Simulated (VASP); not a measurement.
## TaAgO3 in VASP 6.6.1, single-point calculation

INCAR

```
NBANDS = 28
NELM = 97
ENCUT = 200
SIGMA = 0.02
EDIFF = 1E-7
LWAVE = .FALSE.
GGA = PE
LASPH = .TRUE.
PREC = Accurate
LCHARG = .FALSE.
ISIF = 2
ISMEAR = -1
LREAL = .FALSE.
NSW = 0
IBRION = -1
```

KPOINTS

```
KPOINTS created by Atomic Simulation Environment
0
Gamma
6 6 6
0 0 0
```

POSCAR

```
Ta Ag O
 1.0000000000000000
     4.1872337883000004    0.0000000000000000    0.0000000000000000
     0.0000000000000000    4.1872337883000004    0.0000000000000000
     0.0000000000000000    0.0000000000000000    3.8716517335999998
 Ta  Ag  O
   1   1   3
Cartesian
  0.0000000000000000  0.0000000000000000  0.0000000000000000
  2.0936168941500002  2.0936168941500002  1.9358258667999997
  0.0000000000000000  0.0000000000000000  1.9358258667999997
  0.0000000000000000  2.0936168941500002  0.0000000000000000
  2.0936168941500002  0.0000000000000000  0.0000000000000000
```

The recommended PBE PAW datasets give the neutral cell 40 valence electrons.

Command

```
mpirun -np 1 vasp_std
```

OSZICAR

```
N       E                     dE             d eps       ncg     rms          rms(c)
DAV:   1     0.161513026487E+03    0.16151E+03   -0.12887E+04  2388   0.686E+02
DAV:   2    -0.362095474918E+02   -0.19772E+03   -0.19198E+03  2680   0.241E+02
DAV:   3    -0.441716811816E+02   -0.79621E+01   -0.79117E+01  2648   0.512E+01
DAV:   4    -0.442234066436E+02   -0.51725E-01   -0.51698E-01  2548   0.414E+00
DAV:   5    -0.442239057553E+02   -0.49911E-03   -0.49907E-03  2584   0.371E-01    0.325E+01
DAV:   6    -0.404571572153E+02    0.37667E+01   -0.54129E+00  2456   0.203E+01    0.149E+01
DAV:   7    -0.399746816853E+02    0.48248E+00   -0.56969E-01  2588   0.533E+00    0.480E+00
DAV:   8    -0.399570136626E+02    0.17668E-01   -0.12978E-01  2412   0.227E+00    0.563E-01
DAV:   9    -0.399553853484E+02    0.16283E-02   -0.11081E-02  2744   0.921E-01    0.294E-01
DAV:  10    -0.399553935432E+02   -0.81948E-05   -0.39274E-03  2456   0.461E-01    0.710E-02
DAV:  11    -0.399553697496E+02    0.23794E-04   -0.17592E-04  2440   0.973E-02    0.483E-02
DAV:  12    -0.399553772255E+02   -0.74759E-05   -0.39217E-05  2552   0.394E-02    0.109E-02
DAV:  13    -0.399553761862E+02    0.10393E-05   -0.37328E-06  2496   0.116E-02    0.268E-03
DAV:  14    -0.399553762307E+02   -0.44477E-07   -0.88540E-07  2468   0.544E-03
   1 F= -.39955376E+02 E0= -.39955376E+02  d E =-.159861E-12
```

Standard output (part)

```
POSCAR found type information on POSCAR TaAgO
 POSCAR found :  3 types and       5 ions
 LDA part: xc-table for (Slater+PW92), standard interpolation
 POSCAR, INCAR and KPOINTS ok, starting setup
 WAVECAR not read
 entering main loop
```

From OUTCAR

```
k-points           NKPTS =     40   k-points in BZ     NKDIM =     40   number of bands    NBANDS=     28

   NELECT =      40.0000    total number of electrons

   dimension x,y,z NGX =    20 NGY =   20 NGZ =   18
   dimension x,y,z NGXF=    40 NGYF=   40 NGZF=   36

  energy-cutoff  :      200.00
  volume of cell :       67.88
      direct lattice vectors                 reciprocal lattice vectors
     4.187233788  0.000000000  0.000000000     0.238821153  0.000000000  0.000000000
     0.000000000  4.187233788  0.000000000     0.000000000  0.238821153  0.000000000
     0.000000000  0.000000000  3.871651734     0.000000000  0.000000000  0.258287694

 k-points in reciprocal lattice and weights: KPOINTS created by Atomic Simulation Env
   0.00000000  0.00000000  0.00000000       0.005
   0.16666667  0.00000000  0.00000000       0.019
   0.33333333  0.00000000  0.00000000       0.019
   0.50000000  0.00000000  0.00000000       0.009
   0.16666667  0.16666667  0.00000000       0.019
   0.33333333  0.16666667  0.00000000       0.037
   0.50000000  0.16666667  0.00000000       0.019
   0.33333333  0.33333333  0.00000000       0.019
   ...

 E-fermi :   3.4810

 k-point     1 :       0.0000    0.0000    0.0000
  band No.  band energies     occupation
      1     -31.9769      2.00000
      2     -31.8859      2.00000
      3     -31.8859      2.00000
      4     -16.4313      2.00000
      5     -15.4866      2.00000
      6     -15.0532      2.00000
      7      -0.4153      2.00000
      8      -0.4153      2.00000
      9      -0.0697      2.00000
     10       1.1221      2.00000
     11       1.2048      2.00000
     12       1.2271      2.00000
     13       1.3286      2.00000
     14       1.3286      2.00000
     15       1.3852      2.00000
     16       1.3852      2.00000
     17       1.5847      2.00000
     18       1.6307      2.00000
     19       1.6307      2.00000
     20       2.1725      2.00000
     21       4.2541      0.00000
     22       4.8882      0.00000
     23       4.9087      0.00000
     24       4.9087      0.00000
     25       7.8941      0.00000
     26       8.9756      0.00000
     27      13.9093      0.00000
     28      14.4641      0.00000

 k-point     2 :       0.1667    0.0000    0.0000
  band No.  band energies     occupation
      1     -31.9775      2.00000
      2     -31.8985      2.00000
      3     -31.8856      2.00000
      4     -16.4190      2.00000
      5     -15.3866      2.00000
      6     -15.0332      2.00000
      7      -0.8395      2.00000
      8      -0.4780      2.00000
      9      -0.1587      2.00000
     10       0.6114      2.00000
     11       0.7613      2.00000
     12       0.8060      2.00000
     13       0.9518      2.00000
     14       1.2523      2.00000
     15       1.3240      2.00000
     16       1.3865      2.00000
     17       1.5010      2.00000
     18       1.7304      2.00000
     19       1.8572      2.00000
     20       2.1873      2.00000
     21       4.8743      0.00000
     22       4.9071      0.00000
     23       5.4505      0.00000
     24       5.4553      0.00000
     25       8.3401      0.00000
     26       9.5756      0.00000
     27      12.5028      0.00000
     28      14.3265      0.00000

 ...

  Total      -71.1633125    -71.1633125    -61.6833186      0.0000000      0.0000000      0.0000000
  in kB    -1679.6393242  -1679.6393242  -1455.8868039      0.0000000      0.0000000      0.0000000
  external PRESSURE =   -1605.0551507 kB  Pullay stress =       0.0000000 kB

 POSITION                                       TOTAL-FORCE (eV/Angst)
 -----------------------------------------------------------------------------------
      0.00000      0.00000      0.00000         0.000000      0.000000      0.000000
      2.09362      2.09362      1.93583         0.000000      0.000000      0.000000
      0.00000      0.00000      1.93583         0.000000      0.000000      0.000000
      0.00000      2.09362      0.00000         0.000000      0.000000      0.000000
      2.09362      0.00000      0.00000         0.000000      0.000000      0.000000
 -----------------------------------------------------------------------------------
    total drift:                               -0.000000      0.000000     -0.000000

  FREE ENERGIE OF THE ION-ELECTRON SYSTEM (eV)
  ---------------------------------------------------
  free  energy   TOTEN  =       -39.9553762307 eV

  energy  without entropy=      -39.9553762307  energy(sigma->0) =      -39.95537623
```

It converged. Results: gap between bands v and c on the k mesh 1.26 eV; least direct gap on the k mesh 1.77 eV; pressure -160.5 GPa. Band v is the last that the valence electrons fill when counted band by band, and c is the next.

These settings aren't sound, so the numbers aren't properties of the crystal.

On sound settings PBE gives a gap of 1.46 eV on its mesh and a pressure of -9.0 GPa for the intended cell.

The run took about 13 s on one core of a shared host (Intel Xeon Platinum 8488C) and held 0.13 GiB at most.
